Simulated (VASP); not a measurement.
# LiCd3 (Fm-3m) in VASP: single point with r2SCAN

Aim: the single point of LiCd3 with r2SCAN.

All numbers are computed with VASP 6.6.1; they aren't measurements. Logs are shortened: lines on timing, memory, paths and dates and some standing lists are left out, and cuts for length are marked.

### 1 The cell of the first run

The structure is cubic, space group Fm-3m (No. 225). The conventional cell has a = 6.783 Å, b = 6.783 Å, c = 6.783 Å, α = 90.00°, β = 90.00°, γ = 90.00°. Li (site symmetry m-3m) has 14 Cd at 2.94 to 3.39 Å within 3.9 Å. Within 3.9 Å of Cd (site symmetry -43m) lie 4 Li at 2.94 Å and 10 Cd at 2.94 to 3.39 Å. Cd (site symmetry m-3m) has 8 Cd at 2.94 Å and 6 Li at 3.39 Å within 3.9 Å.

### 2 Single point, r2SCAN

POSCAR reads:

```
LiCd3
1.0
    0.0000000000      3.3917480342      3.3917480342
    3.3917480342      0.0000000000      3.3917480342
    3.3917480342      3.3917480342      0.0000000000
Li Cd
1 3
Direct
    0.0000000000      0.0000000000      0.0000000000
    0.2500000000      0.2500000000      0.2500000000
    0.7500000000      0.7500000000      0.7500000000
    0.5000000000      0.5000000000      0.5000000000
```

INCAR.step1 reads:

```
  ALGO = Normal
  EDIFF = 1E-4
  ENCUT = 520
  GGA = PE
  ISMEAR = 0
  LASPH = T
  LCHARG = F
  LREAL = F
  LWAVE = T
  NBANDS = 28
  NELM = 100
  PREC = Accurate
  SIGMA = 0.05
```

INCAR.step2 reads:

```
  ALGO = Normal
  EDIFF = 1E-6
  ENCUT = 520
  ISIF = 2
  ISMEAR = 0
  ISTART = 1
  LASPH = T
  LCHARG = F
  LMIXTAU = T
  LREAL = F
  LWAVE = F
  METAGGA = R2SCAN
  NBANDS = 28
  NELM = 100
  PREC = Accurate
  SIGMA = 0.05
```

KPOINTS reads:

```
k-points
0
Gamma
  5 5 5
```

Potentials or basis: VASP PAW PBE potentials, release 64 (Li_sv, Cd).

On the command line:

```console
> cat potpaw_PBE.64/Li_sv/POTCAR potpaw_PBE.64/Cd/POTCAR > POTCAR
> cp INCAR.step1 INCAR
> mpirun -np 1 vasp_std > vasp.out
> cp INCAR.step2 INCAR
> mpirun -np 1 vasp_std > vasp.out
```

OUTCAR:

```text
EDIFF = 1E-6
   ENCUT = 520
   ISIF = 2
   ISMEAR = 0
   ISTART = 1
   LASPH = T
   LREAL = F
   METAGGA = R2SCAN
   NELM = 100
   PREC = Accurate

 ion  position               nearest neighbor table
   1  0.000  0.000  0.000-   2 2.94   3 2.94   3 2.94   3 2.94   3 2.94   2 2.94   2 2.94   2 2.94

   2  0.250  0.250  0.250-   1 2.94   4 2.94   1 2.94   1 2.94   1 2.94   4 2.94   4 2.94   4 2.94
                             3 3.39   3 3.39   3 3.39   3 3.39   3 3.39   3 3.39
   3  0.750  0.750  0.750-   1 2.94   4 2.94   4 2.94   4 2.94   4 2.94   1 2.94   1 2.94   1 2.94
                             2 3.39   2 3.39   2 3.39   2 3.39   2 3.39   2 3.39
   4  0.500  0.500  0.500-   2 2.94   3 2.94   2 2.94   2 2.94   2 2.94   3 2.94   3 2.94   3 2.94

  LATTYP: Found a face centered cubic cell.
 ALAT       =     6.7834960684

  Lattice vectors:

 A1 = (   0.0000000000,   3.3917480342,   3.3917480342)
 A2 = (   3.3917480342,   0.0000000000,   3.3917480342)
 A3 = (   3.3917480342,   3.3917480342,   0.0000000000)

Analysis of symmetry for initial positions (statically):
=====================================================================
 Subroutine PRICEL returns:
 Original cell was already a primitive cell.

 Routine SETGRP: Setting up the symmetry group for a
 face centered cubic supercell.

 Subroutine GETGRP returns: Found 48 space group operations
 (whereof 48 operations were pure point group operations)
 out of a pool of 48 trial point group operations.

The static configuration has the point symmetry O_h .

Analysis of symmetry for dynamics (positions and initial velocities):
=====================================================================
 Subroutine PRICEL returns:
 Original cell was already a primitive cell.

 Routine SETGRP: Setting up the symmetry group for a
 face centered cubic supercell.

 Subroutine GETGRP returns: Found 48 space group operations
 (whereof 48 operations were pure point group operations)
 out of a pool of 48 trial point group operations.

The dynamic configuration has the point symmetry O_h .

 Subroutine INISYM returns: Found 48 space group operations
 (whereof 48 operations are pure point group operations),
 and found     1 'primitive' translations

----------------------------------------------------------------------------------------

                                     Primitive cell

  volume of cell :      78.0370

  direct lattice vectors                    reciprocal lattice vectors
     0.000000000  3.391748034  3.391748034    -0.147416611  0.147416611  0.147416611
     3.391748034  0.000000000  3.391748034     0.147416611 -0.147416611  0.147416611
     3.391748034  3.391748034  0.000000000     0.147416611  0.147416611 -0.147416611

  length of vectors
     4.796656070  4.796656070  4.796656070     0.255333060  0.255333060  0.255333060

  position of ions in fractional coordinates (direct lattice)
     0.000000000  0.000000000  0.000000000
     0.250000000  0.250000000  0.250000000
     0.750000000  0.750000000  0.750000000
     0.500000000  0.500000000  0.500000000

  ion indices of the primitive-cell ions
   primitive index   ion index
                 1           1
                 2           2
                 3           3
                 4           4

----------------------------------------------------------------------------------------

 KPOINTS: k-points

Automatic generation of k-mesh.
 Grid dimensions read from file:
 generate k-points for:    5    5    5

 Generating k-lattice:

  Cartesian coordinates                     Fractional coordinates (reciprocal lattice)
    -0.029483322  0.029483322  0.029483322     0.200000000  0.000000000  0.000000000
     0.029483322 -0.029483322  0.029483322     0.000000000  0.200000000  0.000000000
     0.029483322  0.029483322 -0.029483322     0.000000000  0.000000000  0.200000000

  Length of vectors
     0.051066612  0.051066612  0.051066612

  Shift w.r.t. Gamma in fractional coordinates (k-lattice)
     0.000000000  0.000000000  0.000000000

 Subroutine IBZKPT returns following result:
 ===========================================

 Found     10 irreducible k-points:

 Following reciprocal coordinates:
            Coordinates               Weight
  0.000000  0.000000  0.000000      1.000000
  0.200000  0.000000  0.000000      8.000000
  0.400000  0.000000  0.000000      8.000000
  0.200000  0.200000  0.000000      6.000000
  0.400000  0.200000  0.000000     24.000000
 -0.400000  0.200000  0.000000     24.000000
 -0.200000  0.200000  0.000000     12.000000
  0.400000  0.400000  0.000000      6.000000
 -0.400000  0.400000  0.000000     12.000000
 -0.400000  0.400000  0.200000     24.000000
   k-points           NKPTS =     10   k-points in BZ     NKDIM =     10   number of bands    NBANDS=     28
   number of dos      NEDOS =    301   number of ions     NIONS =      4
   total plane-waves  NPLWV =  46656
   dimension x,y,z NGX =    36 NGY =   36 NGZ =   36
   dimension x,y,z NGXF=    72 NGYF=   72 NGZF=   72
   ions per type =               1   3
   NGX,Y,Z   is equivalent  to a cutoff of  12.48, 12.48, 12.48 a.u.
   NGXF,Y,Z  is equivalent  to a cutoff of  24.95, 24.95, 24.95 a.u.
 SYSTEM =  unknown system
   PREC   = accura    normal or accurate (medium, high low for compatibility)
   ISTART =      1    job   : 0-new  1-cont  2-samecut
   ICHARG =      0    charge: 1-file 2-atom 10-const
   ISPIN  =      1    spin polarized calculation?
   LNONCOLLINEAR =      F non collinear calculations
   LSORBIT =      F    spin-orbit coupling
   LASPH  =      T    aspherical Exc in radial PAW
   ENCUT  =  520.0 eV  38.22 Ry    6.18 a.u.   8.92  8.92  8.92*2*pi/ulx,y,z
   NELM   =    100;   NELMIN=  2; NELMDL=  0     # of ELM steps
   EDIFF  = 0.1E-05   stopping-criterion for ELM
   LREAL  =      F    real-space projection
   EDIFFG = 0.1E-04   stopping-criterion for IOM
   NSW    =      0    number of steps for IOM
   IBRION =     -1    ionic relax: 0-MD 1-quasi-New 2-CG
   NFREE  =      0    steps in history (QN), initial steepest desc. (CG)
   ISIF   =      2    stress and relaxation
   ISYM   =      2    0-nonsym 1-usesym 2-fastsym
   POTIM  = 0.5000    time-step for ionic-motion
   TEBEG  =    0.0;   TEEND  =   0.0 temperature during run
   PSTRESS=    0.0 pullay stress
   NELECT =      39.0000    total number of electrons
   NUPDOWN=      -1.0000    fix difference up-down
   EMIN   =  10.00;   EMAX   =-10.00  energy-range for DOS
   EFERMI =   0.00;   METHOD = LEGACY
   ISMEAR =     0;   SIGMA  =   0.05  broadening in eV -4-tet -1-fermi 0-gaus
   EFERMI_NEDOS =   21; number of points for ismear=-14 and -15
   IALGO  =     38    algorithm
   IMIX   =      4    mixing-type and parameters
     AMIX     =   0.40;   BMIX     =  1.00
     AMIX_MAG =   1.60;   BMIX_MAG =  1.00
  volume/ion in A,a.u.               =      19.51       131.65
  Fermi-wavevector in a.u.,A,eV,Ry     =   1.299160  2.455057 22.964156  1.687818
  Thomas-Fermi vector in A             =   2.430442
   LORBIT       =      0    0 simple, 1 ext, 2 COOP (PROOUT), +10 PAW based schemes
   METAGGA = R2SCAN    functional components
   LHFCALC =     F    Hartree Fock is set to
   AEXX    =    0.0000 exact exchange contribution
   IVDW    =     0    specifies the selected vdW correction
   LEPSILON=     F    determine dielectric tensor
   LRPA    =     F    only Hartree local field effects (RPA)
 non-spin polarized calculation
 Gauss-broadening in eV      SIGMA  =   0.05
  energy-cutoff  :      520.00
  volume of cell :       78.04
 maximum number of plane-waves:      2112
   NGX = 17   NGY = 17   NGZ = 17

 number of electron      38.9999980 magnetization

 Free energy of the ion-electron system (eV)
  ---------------------------------------------------
  ext. energy  EPLUGINS =         0.00000000
  ---------------------------------------------------
  free energy    TOTEN  =       -63.41882331 eV

  energy without entropy =      -63.41500460  energy(sigma->0) =      -63.41691396

 E-fermi :   2.7327     XC(G=0): -11.3271

 val. band max:        2.6978469473   @ k =  -0.4000   0.2000   0.0000
 cond. band min:       2.7981149704   @ k =   0.2000   0.2000   0.0000
 fundamental gap:      0.1002680231
 Fermi energy:         2.7327277703

 k-point     1 :       0.0000    0.0000    0.0000
  band No.  band energies     occupation
      1     -45.8412      2.00000
      2      -7.3231      2.00000
      3      -7.3231      2.00000
      4      -6.9920      2.00000
      5      -6.9919      2.00000
      6      -6.9919      2.00000
[... 20 lines left out ...]
     27       7.4422      0.00000
     28       7.4423      0.00000

 k-point     2 :       0.2000    0.0000    0.0000
  band No.  band energies     occupation
      1     -45.8412      2.00000
      2      -7.2364      2.00000
      3      -7.2364      2.00000
      4      -7.1406      2.00000
      5      -7.0920      2.00000
      6      -7.0920      2.00000
[... 20 lines left out ...]
     27       8.6053      0.00000
     28      10.5790      0.00000

 k-point     3 :       0.4000    0.0000    0.0000
  band No.  band energies     occupation
      1     -45.8412      2.00000
      2      -7.1731      2.00000
      3      -7.1731      2.00000
      4      -7.1250      2.00000
      5      -7.0250      2.00000
      6      -7.0250      2.00000
[... 20 lines left out ...]
     27      10.8541      0.00000
     28      13.8093      0.00000

 k-point     4 :       0.2000    0.2000    0.0000
  band No.  band energies     occupation
      1     -45.8412      2.00000
      2      -7.2452      2.00000
      3      -7.2179      2.00000
      4      -7.1512      2.00000
      5      -7.1512      2.00000
      6      -7.0218      2.00000
[... 20 lines left out ...]
     27       9.2972      0.00000
     28       9.4912      0.00000

 k-point     5 :       0.4000    0.2000    0.0000
  band No.  band energies     occupation
      1     -45.8412      2.00000
      2      -7.2044      2.00000
      3      -7.1913      2.00000
      4      -7.1294      2.00000
      5      -7.1185      2.00000
      6      -7.0514      2.00000
[... 20 lines left out ...]
     27      11.5619      0.00000
     28      13.6563      0.00000

 k-point     6 :      -0.4000    0.2000    0.0000
  band No.  band energies     occupation
      1     -45.8412      2.00000
      2      -7.2218      2.00000
      3      -7.1853      2.00000
      4      -7.1226      2.00000
      5      -7.0217      2.00000
      6      -6.9283      2.00000
[... 20 lines left out ...]
     27      11.0658      0.00000
     28      14.3677      0.00000

 k-point     7 :      -0.2000    0.2000    0.0000
  band No.  band energies     occupation
      1     -45.8412      2.00000
      2      -7.2209      2.00000
      3      -7.1422      2.00000
      4      -7.1107      2.00000
      5      -7.1099      2.00000
      6      -7.1035      2.00000
[... 20 lines left out ...]
     27      12.0701      0.00000
     28      12.4669      0.00000

 k-point     8 :       0.4000    0.4000    0.0000
  band No.  band energies     occupation
      1     -45.8412      2.00000
      2      -7.2565      2.00000
      3      -7.1932      2.00000
      4      -7.1932      2.00000
      5      -7.1928      2.00000
      6      -6.9737      2.00000
[... 20 lines left out ...]
     27      13.1575      0.00000
     28      13.4141      0.00000

 k-point     9 :      -0.4000    0.4000    0.0000
  band No.  band energies     occupation
      1     -45.8412      2.00000
      2      -7.2400      2.00000
      3      -7.2025      2.00000
      4      -7.1846      2.00000
      5      -7.1725      2.00000
      6      -6.8185      2.00000
[... 20 lines left out ...]
     27      12.7248      0.00000
     28      14.0585      0.00000

 k-point    10 :      -0.4000    0.4000    0.2000
  band No.  band energies     occupation
      1     -45.8412      2.00000
      2      -7.2319      2.00000
      3      -7.2083      2.00000
      4      -7.1498      2.00000
      5      -7.0959      2.00000
      6      -6.9394      2.00000
[... 20 lines left out ...]
     27      11.5890      0.00000
     28      13.6056      0.00000

------------------------ aborting loop because EDIFF is reached ----------------------------------------

  FORCE on cell =-STRESS in cart. coord.  units (eV):
  Direction    XX          YY          ZZ          XY          YZ          ZX
  --------------------------------------------------------------------------------------
  -------------------------------------------------------------------------------------
  Total        0.0557099      0.0557099      0.0557099      0.0000000     -0.0000000     -0.0000000
  in kB        1.1437794      1.1437794      1.1437794      0.0000000     -0.0000000     -0.0000000
  external PRESSURE =       1.1437794 kB  Pullay stress =       0.0000000 kB

 VOLUME and BASIS-vectors are now :
 -----------------------------------------------------------------------------
  energy-cutoff  :      520.00
  volume of cell :       78.04
      direct lattice vectors                 reciprocal lattice vectors
     0.000000000  3.391748034  3.391748034    -0.147416611  0.147416611  0.147416611
     3.391748034  0.000000000  3.391748034     0.147416611 -0.147416611  0.147416611
     3.391748034  3.391748034  0.000000000     0.147416611  0.147416611 -0.147416611

 POSITION                                       TOTAL-FORCE (eV/Angst)
 -----------------------------------------------------------------------------------
      0.00000      0.00000      0.00000        -0.000000      0.000000     -0.000000
      1.69587      1.69587      1.69587         0.000000      0.000000      0.000000
      5.08762      5.08762      5.08762        -0.000000     -0.000000     -0.000000
      3.39175      3.39175      3.39175        -0.000000      0.000000     -0.000000
 -----------------------------------------------------------------------------------
    total drift:                                0.000000      0.000000      0.000000

  FREE ENERGIE OF THE ION-ELECTRON SYSTEM (eV)
  ---------------------------------------------------
  free  energy   TOTEN  =       -63.4188233102 eV

  energy  without entropy=      -63.4150046024  energy(sigma->0) =      -63.41691396
```

Wall time 56 s (1 thread of Intel Xeon 6975P-C (Granite Rapids), shared host); peak memory 0.21 GiB.

Results:

* Free energy: -63.4188 eV
* Band gap on the k mesh: zero (an odd number of electrons rules out a gap without spin polarisation)

Caveat: the cutoff is under 1.25 times the usual one of these potentials, so pressure, stress and relaxed cells hold a basis-set (Pulay) error; the PAW data sets were made with another functional, which shifts forces and pressure a little.
